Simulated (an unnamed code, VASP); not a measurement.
# WN2: VASP beside the unnamed code

One calculation is typed for both programs; each brings its own data sets. How far apart do they land? The cell is taken from a series of runs on this material, whose earlier steps may have relaxed, scaled, displaced or heated it; both programs get it as it stands.

Method: plane waves, with VASP 6.6.1 beside it; LDA, in the unnamed code.

## (1) The structure

Symmetry: P-6m2, No. 187, hexagonal system. The conventional cell has a = 2.916 Å, b = 2.916 Å, c = 3.901 Å, α = 90.00°, β = 90.00°, γ = 120.00°. W has 6 N at 2.09 Å nearest. Nearest to N lie 1 N at 1.42 Å and 3 W at 2.09 Å. Farther neighbours and most contacts between anions are not listed.

As a file:

```
W N
1.0
     2.91641    0.00000    0.00000
    -1.45821    2.52569    0.00000
     0.00000    0.00000    3.90111
W N
1 2
Cartesian
  1.4582 0.8419 1.9506
  0.0000 0.0000 3.1921
  0.0000 0.0000 0.7090
```

## (2) VASP: dielectric response, LDA

The response to a field tests empty states and converges slowly with the mesh.

Lines of VASP's logs that name or quote its potential files are left out.

The input, INCAR:

```
SYSTEM = WN2
PREC = Accurate
ENCUT = 520
EDIFF = 1E-08
NELM = 120
ISMEAR = 0
SIGMA = 0.01
LREAL = .FALSE.
ALGO = Normal
GGA = CA
NBANDS = 14
LASPH = .TRUE.
LORBIT = 11
LWAVE = .FALSE.
LCHARG = .FALSE.
ISIF = 2
LEPSILON = .TRUE.
GGA_COMPAT = .FALSE.
KPAR = 2
```

The input, POSCAR:

```
WN2
1.0
    2.9164117219      0.0000000000      0.0000000000
   -1.4582058609      2.5256866390      0.0000000000
    0.0000000000      0.0000000000      3.9011087300
W N
1 2
Direct
    0.6666666667      0.3333333333      0.5000000000
    0.0000000000      0.0000000000      0.8182490400
    0.0000000000      0.0000000000      0.1817509600
```

The input, KPOINTS:

```
Automatic mesh
0
Gamma
9 9 6
0 0 0
```

The projector-augmented-wave data sets are W and N (LDA family, release 64).

Started as:

```
mpirun -np 2 vasp_std
```

Numbers of over 12 decimals in the logs are rounded to 6 here.

What it wrote:

```text
[banner, memory and clock lines left out]
running    2 mpi-ranks, on    1 nodes
 distrk:  each k-point on    1 cores,    2 groups
 distr:  one band on    1 cores,    1 groups

 POSCAR found type information on POSCAR W N
 POSCAR found :  2 types and       3 ions
 LDA part: xc-table for (Slater(with rela. corr.)+CA(PZ))
 , standard interpolation
 POSCAR, INCAR and KPOINTS ok, starting setup
 FFT: planning ... GRIDC
 FFT: planning ... GRID_SOFT
 FFT: planning ... GRID
 WAVECAR not read
 entering main loop
       N       E                     dE             d eps       ncg     rms          rms(c)
DAV:   1     0.466889415417E+02    0.46689E+02   -0.78008E+03  1344   0.107E+03
DAV:   2    -0.342161595835E+02   -0.80905E+02   -0.74725E+02  1746   0.240E+02
DAV:   3    -0.374248186845E+02   -0.32087E+01   -0.31736E+01  1644   0.454E+01
DAV:   4    -0.374477952992E+02   -0.22977E-01   -0.22954E-01  1572   0.409E+00
DAV:   5    -0.374480214824E+02   -0.22618E-03   -0.22616E-03  1652   0.338E-01    0.370E+01
DAV:   6    -0.344157392753E+02    0.30323E+01   -0.88107E+00  1592   0.274E+01    0.120E+01
DAV:   7    -0.340810716429E+02    0.33467E+00   -0.12903E+00  1596   0.121E+01    0.115E+01
DAV:   8    -0.339947214610E+02    0.86350E-01   -0.18092E-01  1662   0.438E+00    0.185E+00
DAV:   9    -0.339889185549E+02    0.58029E-02   -0.23737E-02  1542   0.141E+00    0.701E-01
DAV:  10    -0.339885967158E+02    0.32184E-03   -0.15113E-03  1710   0.300E-01    0.696E-02
DAV:  11    -0.339885960334E+02    0.68240E-06   -0.55540E-05  1572   0.590E-02    0.506E-02
DAV:  12    -0.339885966028E+02   -0.56940E-06   -0.69112E-06  1748   0.220E-02    0.276E-03
DAV:  13    -0.339885965266E+02    0.76174E-07   -0.55587E-07  1554   0.708E-03    0.314E-03
DAV:  14    -0.339885965283E+02   -0.16798E-08   -0.42687E-08  1758   0.172E-03
   1 F= -.33988597E+02 E0= -.33988597E+02  d E =-.366926E-11
 Linear response reoptimize wavefunctions to high precision
DAV:   1    -0.339885965284E+02   -0.97089E-10   -0.14932E-09  1210   0.434E-04
DAV:   2    -0.339885965284E+02   -0.77307E-11   -0.36843E-10   744   0.191E-04
 Linear response G [H, r] |phi>, progress :
  Direction:   1
       N       E                     dE             d eps       ncg     rms
RMM:   1    -0.750052910094E+02   -0.75005E+02    0.19981E+01  3289   0.824E+01
RMM:   2    -0.720292740514E+02    0.29760E+01   -0.51568E+00  2183   0.197E+01
RMM:   3    -0.720666178852E+02   -0.37344E-01   -0.59101E-02  2193   0.159E+00
RMM:   4    -0.720673392649E+02   -0.72138E-03   -0.15384E-03  2249   0.235E-01
RMM:   5    -0.720673361317E+02    0.31332E-05   -0.80143E-05  2249   0.328E-02
RMM:   6    -0.720673329476E+02    0.31841E-05   -0.98557E-06  2249   0.555E-03
RMM:   7    -0.720673323015E+02    0.64609E-06   -0.22209E-06  2095   0.100E-03
RMM:   8    -0.720673321622E+02    0.13931E-06   -0.81702E-07  1684   0.309E-04
RMM:   9    -0.720673321793E+02   -0.17092E-07   -0.68650E-07  1397   0.198E-04
RMM:  10    -0.720673321773E+02    0.20229E-08   -0.18624E-05  1180   0.186E-04
RMM:  11    -0.720673321969E+02   -0.19565E-07   -0.69690E-06  1126   0.186E-04
RMM:  12    -0.720673321624E+02    0.34469E-07   -0.10329E-05   833   0.187E-04
 Linear response G [H, r] |phi>, progress :
  Direction:   2
       N       E                     dE             d eps       ncg     rms
RMM:   1    -0.748627516332E+02   -0.74863E+02   -0.21049E+00  3200   0.816E+01
RMM:   2    -0.714490755940E+02    0.34137E+01   -0.46410E+00  2141   0.191E+01
RMM:   3    -0.714846912101E+02   -0.35616E-01   -0.51580E-02  2188   0.149E+00
RMM:   4    -0.714854355131E+02   -0.74430E-03   -0.70164E-04  2230   0.214E-01
RMM:   5    -0.714854829785E+02   -0.47465E-04    0.19119E-05  2257   0.290E-02
RMM:   6    -0.714854870762E+02   -0.40977E-05    0.89495E-06  2247   0.470E-03
RMM:   7    -0.714854879465E+02   -0.87025E-06    0.79288E-07  2043   0.835E-04
RMM:   8    -0.714854881098E+02   -0.16337E-06   -0.35369E-06  1627   0.266E-04
RMM:   9    -0.714854881228E+02   -0.12991E-07   -0.15778E-05  1353   0.182E-04
RMM:  10    -0.714854880330E+02    0.89857E-07   -0.21156E-05  1175   0.175E-04
RMM:  11    -0.714854879310E+02    0.10198E-06    0.17010E-06  1107   0.175E-04
RMM:  12    -0.714854880304E+02   -0.99426E-07   -0.16256E-05   822   0.175E-04
 Linear response G [H, r] |phi>, progress :
  Direction:   3
       N       E                     dE             d eps       ncg     rms
RMM:   1    -0.846538693304E+02   -0.84654E+02   -0.69151E+01  3523   0.768E+01
RMM:   2    -0.718839493429E+02    0.12770E+02   -0.62661E+00  2126   0.206E+01
RMM:   3    -0.718977097557E+02   -0.13760E-01   -0.71714E-02  2220   0.144E+00
RMM:   4    -0.718974714018E+02    0.23835E-03   -0.14586E-03  2259   0.179E-01
RMM:   5    -0.718974391993E+02    0.32203E-04   -0.13479E-04  2268   0.239E-02
RMM:   6    -0.718974311888E+02    0.80105E-05   -0.23017E-05  2227   0.389E-03
RMM:   7    -0.718974296141E+02    0.15747E-05   -0.64397E-06  1950   0.725E-04
RMM:   8    -0.718974293439E+02    0.27022E-06   -0.43032E-06  1460   0.261E-04
RMM:   9    -0.718974290478E+02    0.29606E-06   -0.67959E-06  1191   0.195E-04
RMM:  10    -0.718974290184E+02    0.29481E-07   -0.27757E-06  1016   0.189E-04
RMM:  11    -0.718974290182E+02    0.10893E-09   -0.17410E-06  1001   0.190E-04
[...]
RMM:   5    -0.128418961150E+01    0.58265E-06   -0.34691E-06  2067   0.224E-03
RMM:   6    -0.128418941963E+01    0.19187E-06   -0.60059E-07  1629   0.431E-04
RMM:   7    -0.128418937696E+01    0.42671E-07   -0.11900E-07  1362   0.976E-05
RMM:   8    -0.128418936605E+01    0.10905E-07    0.67692E-08  1222   0.459E-05
RMM:   9    -0.128418936419E+01    0.18614E-08    0.14147E-07  1203   0.388E-05
RMM:  10    -0.128418936381E+01    0.37597E-09    0.17767E-08   952   0.380E-05
 change of polarisation eV/A/(eV/A) component  1 :     2.568    -0.146    -0.216
 dielectric tensor                  component  1 :    17.174    -0.918    -1.360
 Linear response to external field (no local field effect), progress :
  Direction:   2
       N       E                     dE             d eps       ncg     rms          rms(c)
RMM:   1    -0.936860001025E+00   -0.93686E+00   -0.54920E+00  2831   0.523E+00
RMM:   2    -0.974270054186E+00   -0.37410E-01   -0.20822E-02  2167   0.895E-01
RMM:   3    -0.974747492770E+00   -0.47744E-03   -0.39520E-04  2200   0.871E-02
RMM:   4    -0.974761882612E+00   -0.14390E-04   -0.75633E-06  2226   0.128E-02
RMM:   5    -0.974762524831E+00   -0.64222E-06    0.40332E-07  2060   0.194E-03
RMM:   6    -0.974762603485E+00   -0.78654E-07    0.13216E-07  1610   0.370E-04
RMM:   7    -0.974762615336E+00   -0.11851E-07    0.35738E-08  1349   0.838E-05
RMM:   8    -0.974762617822E+00   -0.24857E-08    0.42596E-08  1218   0.421E-05
 change of polarisation eV/A/(eV/A) component  2 :    -0.132     1.950    -0.284
 dielectric tensor                  component  2 :    -0.832    13.277    -1.788
 Linear response to external field (no local field effect), progress :
  Direction:   3
       N       E                     dE             d eps       ncg     rms          rms(c)
RMM:   1    -0.845537233150E+00   -0.84554E+00   -0.44955E+00  2868   0.524E+00
RMM:   2    -0.879190394376E+00   -0.33653E-01   -0.19138E-02  2147   0.866E-01
RMM:   3    -0.879602719849E+00   -0.41233E-03   -0.32340E-04  2210   0.797E-02
RMM:   4    -0.879610986529E+00   -0.82667E-05   -0.94030E-06  2231   0.106E-02
RMM:   5    -0.879611091867E+00   -0.10534E-06   -0.43846E-07  1923   0.154E-03
RMM:   6    -0.879611085214E+00    0.66530E-08   -0.59302E-08  1502   0.268E-04
 change of polarisation eV/A/(eV/A) component  3 :    -0.219    -0.283     1.759
 dielectric tensor                  component  3 :    -1.379    -1.784    12.078
 Linear response to external field, progress :
  Direction:   1
       N       E                     dE             d eps       ncg     rms          rms(c)
RMM:   1    -0.109253648874E+01   -0.10925E+01   -0.67363E+00  9705   0.536E+00
RMM:   2    -0.112891734084E+01   -0.36381E-01   -0.26530E-02  7373   0.953E-01    0.170E+00
RMM:   3    -0.110425693655E+01    0.24660E-01   -0.76290E-03  7342   0.621E-01    0.951E-01
RMM:   4    -0.112756264218E+01   -0.23306E-01   -0.86706E-03  7327   0.668E-01    0.127E-01
RMM:   5    -0.113293121277E+01   -0.53686E-02   -0.18810E-04  7598   0.973E-02    0.328E-02
RMM:   6    -0.113175922716E+01    0.11720E-02   -0.13438E-05  7579   0.257E-02    0.886E-03
RMM:   7    -0.113201079120E+01   -0.25156E-03   -0.89322E-07  7776   0.501E-03    0.128E-03
RMM:   8    -0.113203477533E+01   -0.23984E-04    0.24683E-07  8026   0.901E-04    0.595E-04
RMM:   9    -0.113203530029E+01   -0.52496E-06    0.89029E-08  7855   0.442E-04    0.990E-05
RMM:  10    -0.113203270409E+01    0.25962E-05   -0.15634E-07  6668   0.142E-04    0.265E-05
RMM:  11    -0.113203276118E+01   -0.57096E-07   -0.17806E-07  3638   0.442E-05    0.420E-06
 change of polarisation eV/A/(eV/A) component  1 :     2.176    -0.002     0.085
 dielectric tensor                  component  1 :    14.705    -0.011     0.535
 Linear response to external field, progress :
  Direction:   2
       N       E                     dE             d eps       ncg     rms          rms(c)
RMM:   1    -0.109165549782E+01   -0.10917E+01   -0.67275E+00  5870   0.536E+00
RMM:   2    -0.112889617596E+01   -0.37241E-01   -0.25849E-02  4519   0.944E-01    0.170E+00
RMM:   3    -0.110420829986E+01    0.24688E-01   -0.76027E-03  4480   0.623E-01    0.952E-01
RMM:   4    -0.112764820961E+01   -0.23440E-01   -0.86506E-03  4491   0.670E-01    0.128E-01
RMM:   5    -0.113292086490E+01   -0.52727E-02   -0.17996E-04  4646   0.968E-02    0.339E-02
RMM:   6    -0.113208239461E+01    0.83847E-03   -0.13602E-05  4622   0.246E-02    0.994E-03
RMM:   7    -0.113197446779E+01    0.10793E-03   -0.17245E-07  4707   0.525E-03    0.465E-03
RMM:   8    -0.113213745122E+01   -0.16298E-03    0.14374E-07  4684   0.281E-03    0.712E-04
RMM:   9    -0.113214595906E+01   -0.85078E-05   -0.10777E-06  4909   0.557E-04    0.133E-04
RMM:  10    -0.113213979563E+01    0.61634E-05   -0.50250E-07  4087   0.137E-04    0.273E-05
RMM:  11    -0.113214005794E+01   -0.26231E-06    0.12292E-07  2367   0.422E-05    0.767E-06
 change of polarisation eV/A/(eV/A) component  2 :    -0.054     2.176    -0.214
 dielectric tensor                  component  2 :    -0.340    14.705    -1.350
 Linear response to external field, progress :
  Direction:   3
       N       E                     dE             d eps       ncg     rms          rms(c)
RMM:   1    -0.845531071228E+00   -0.84553E+00   -0.44955E+00  3710   0.524E+00
RMM:   2    -0.879188264358E+00   -0.33657E-01   -0.19109E-02  2783   0.866E-01    0.190E+00
RMM:   3    -0.810185861287E+00    0.69002E-01   -0.17986E-01  2732   0.242E+00    0.958E-01
RMM:   4    -0.804143259108E+00    0.60426E-02   -0.15298E-02  2729   0.833E-01    0.499E-01
RMM:   5    -0.815523135663E+00   -0.11380E-01   -0.73374E-03  2790   0.565E-01    0.658E-02
RMM:   6    -0.816334823388E+00   -0.81169E-03   -0.22221E-04  2865   0.106E-01    0.202E-02
RMM:   7    -0.816822904992E+00   -0.48808E-03   -0.11257E-05  2851   0.201E-02    0.404E-03
RMM:   8    -0.816840531999E+00   -0.17627E-04   -0.72540E-07  2982   0.397E-03    0.869E-04
RMM:   9    -0.816843417206E+00   -0.28852E-05   -0.65047E-07  2937   0.932E-04    0.169E-04
RMM:  10    -0.816844660087E+00   -0.12429E-05   -0.12656E-07  2855   0.249E-04    0.103E-04
RMM:  11    -0.816845723957E+00   -0.10639E-05   -0.12542E-07  2320   0.105E-04    0.111E-05
RMM:  12    -0.816845548335E+00    0.17562E-06   -0.23814E-08  1103   0.310E-05    0.350E-06
 change of polarisation eV/A/(eV/A) component  3 :    -0.075    -0.289     1.579
 dielectric tensor                  component  3 :    -0.473    -1.818    10.945
 Born effective charges drift removed
```

From OUTCAR (step 2):

```text
ion  position               nearest neighbor table
   1  0.667  0.333  0.500-   2 2.09   3 2.09   2 2.09   3 2.09   2 2.09   3 2.09
   2  0.000  0.000  0.818-   3 1.42   1 2.09   1 2.09   1 2.09
   3  0.000  0.000  0.182-   2 1.42   1 2.09   1 2.09   1 2.09

  LATTYP: Found a hexagonal cell.
 ALAT       =     2.9164117219
 C/A-ratio  =     1.3376399158

 Subroutine GETGRP returns: Found 12 space group operations
 (whereof 12 operations were pure point group operations)

The static configuration has the point symmetry D_3h.

 Found     48 irreducible k-points:

   k-points           NKPTS =     48   k-points in BZ     NKDIM =     48   number of bands    NBANDS=     14

   dimension x,y,z NGX =    24 NGY =   24 NGZ =   30
   dimension x,y,z NGXF=    48 NGYF=   48 NGZF=   60

   ENCUT  =  520.0 eV  38.22 Ry    6.18 a.u.   5.42  5.42  7.25*2*pi/ulx,y,z

   NELECT =      16.0000    total number of electrons

 k-points in reciprocal lattice and weights: Automatic mesh
   0.00000000  0.00000000  0.00000000       0.002
   0.11111111 -0.00000000  0.00000000       0.012
   0.22222222  0.00000000  0.00000000       0.012
   0.33333333 -0.00000000  0.00000000       0.012
   0.44444444  0.00000000  0.00000000       0.012
   0.11111111  0.11111111  0.00000000       0.012
   0.22222222  0.11111111  0.00000000       0.025
   0.33333333  0.11111111  0.00000000       0.025
   0.44444444  0.11111111  0.00000000       0.012
[...]
0.33333333  0.22222222  0.50000000       0.025
   0.33333333  0.33333333  0.50000000       0.004

 average (electrostatic) potential at core
       1 -38.8233       2 -62.2048       3 -62.2048

  Total       -2.0238228     -2.0238228     -2.2265693     -0.0000000     -0.0000000      0.0000000
  in kB     -112.8409451   -112.8409451   -124.1453457     -0.0000000     -0.0000000      0.0000000
  external PRESSURE =    -116.6090786 kB  Pullay stress =       0.0000000 kB

  energy-cutoff  :      520.00
  volume of cell :       28.74
      direct lattice vectors                 reciprocal lattice vectors
     2.916411722  0.000000000  0.000000000     0.342887114  0.197965968  0.000000000
    -1.458205861  2.525686639  0.000000000     0.000000000  0.395931936  0.000000000
     0.000000000  0.000000000  3.901108730     0.000000000  0.000000000  0.256337382

 POSITION                                       TOTAL-FORCE (eV/Angst)
 -----------------------------------------------------------------------------------
      1.45821      0.84190      1.95055         0.000000     -0.000000      0.000000
      0.00000      0.00000      3.19208        -0.000000      0.000000      0.097131
      0.00000      0.00000      0.70903        -0.000000     -0.000000     -0.097131
 -----------------------------------------------------------------------------------
    total drift:                                0.000000     -0.000000      0.000000

 MACROSCOPIC STATIC DIELECTRIC TENSOR (including local field effects in DFT)
 ------------------------------------------------------
          14.704954     0.000000     0.000000
           0.000000    14.704954    -0.000000
           0.000000    -0.000000    10.945161
 ------------------------------------------------------

 PIEZOELECTRIC TENSOR (including local field effects)  for field in x, y, z        (C/m^2)
          XX          YY          ZZ          XY          YZ          ZX
  --------------------------------------------------------------------------------
  x     0.00000    -0.00000     0.00000     0.76321     0.00000     0.00000
  y     0.76321    -0.76321     0.00000    -0.00000     0.00000     0.00000
  z     0.00000     0.00000     0.00000    -0.00000     0.00000    -0.00000

 BORN EFFECTIVE CHARGES (including local field effects) (in |e|, cummulative output)
 ---------------------------------------------------------------------------------
 ion    1
    1     0.33655     0.00000     0.00000
    2     0.00000     0.33655     0.00000
    3    -0.00000    -0.00000    -0.50728
 ion    2
    1    -0.16828    -0.00000     0.00000
    2    -0.00000    -0.16828     0.00000
    3     0.00000     0.00000     0.25364
 ion    3
    1    -0.16828    -0.00000     0.00000
    2    -0.00000    -0.16828     0.00000
    3     0.00000     0.00000     0.25364
```

(Continued in part 2 of 2.)

[Lines on the potential files, build, host, timing and source positions are cut from VASP's logs without a mark.]

[Logs are printed without paths, hosts, clocks, repeated set-up lines and the standing remarks that a program may print on its own settings, such as how far it seeks lower states.]

[Hosts, paths, dates, database ids (printed as entryN), source tags and the programs' standing remarks are cut or masked in the printed files.]

[VASP runs that did not converge can be left out without a line of their own.]
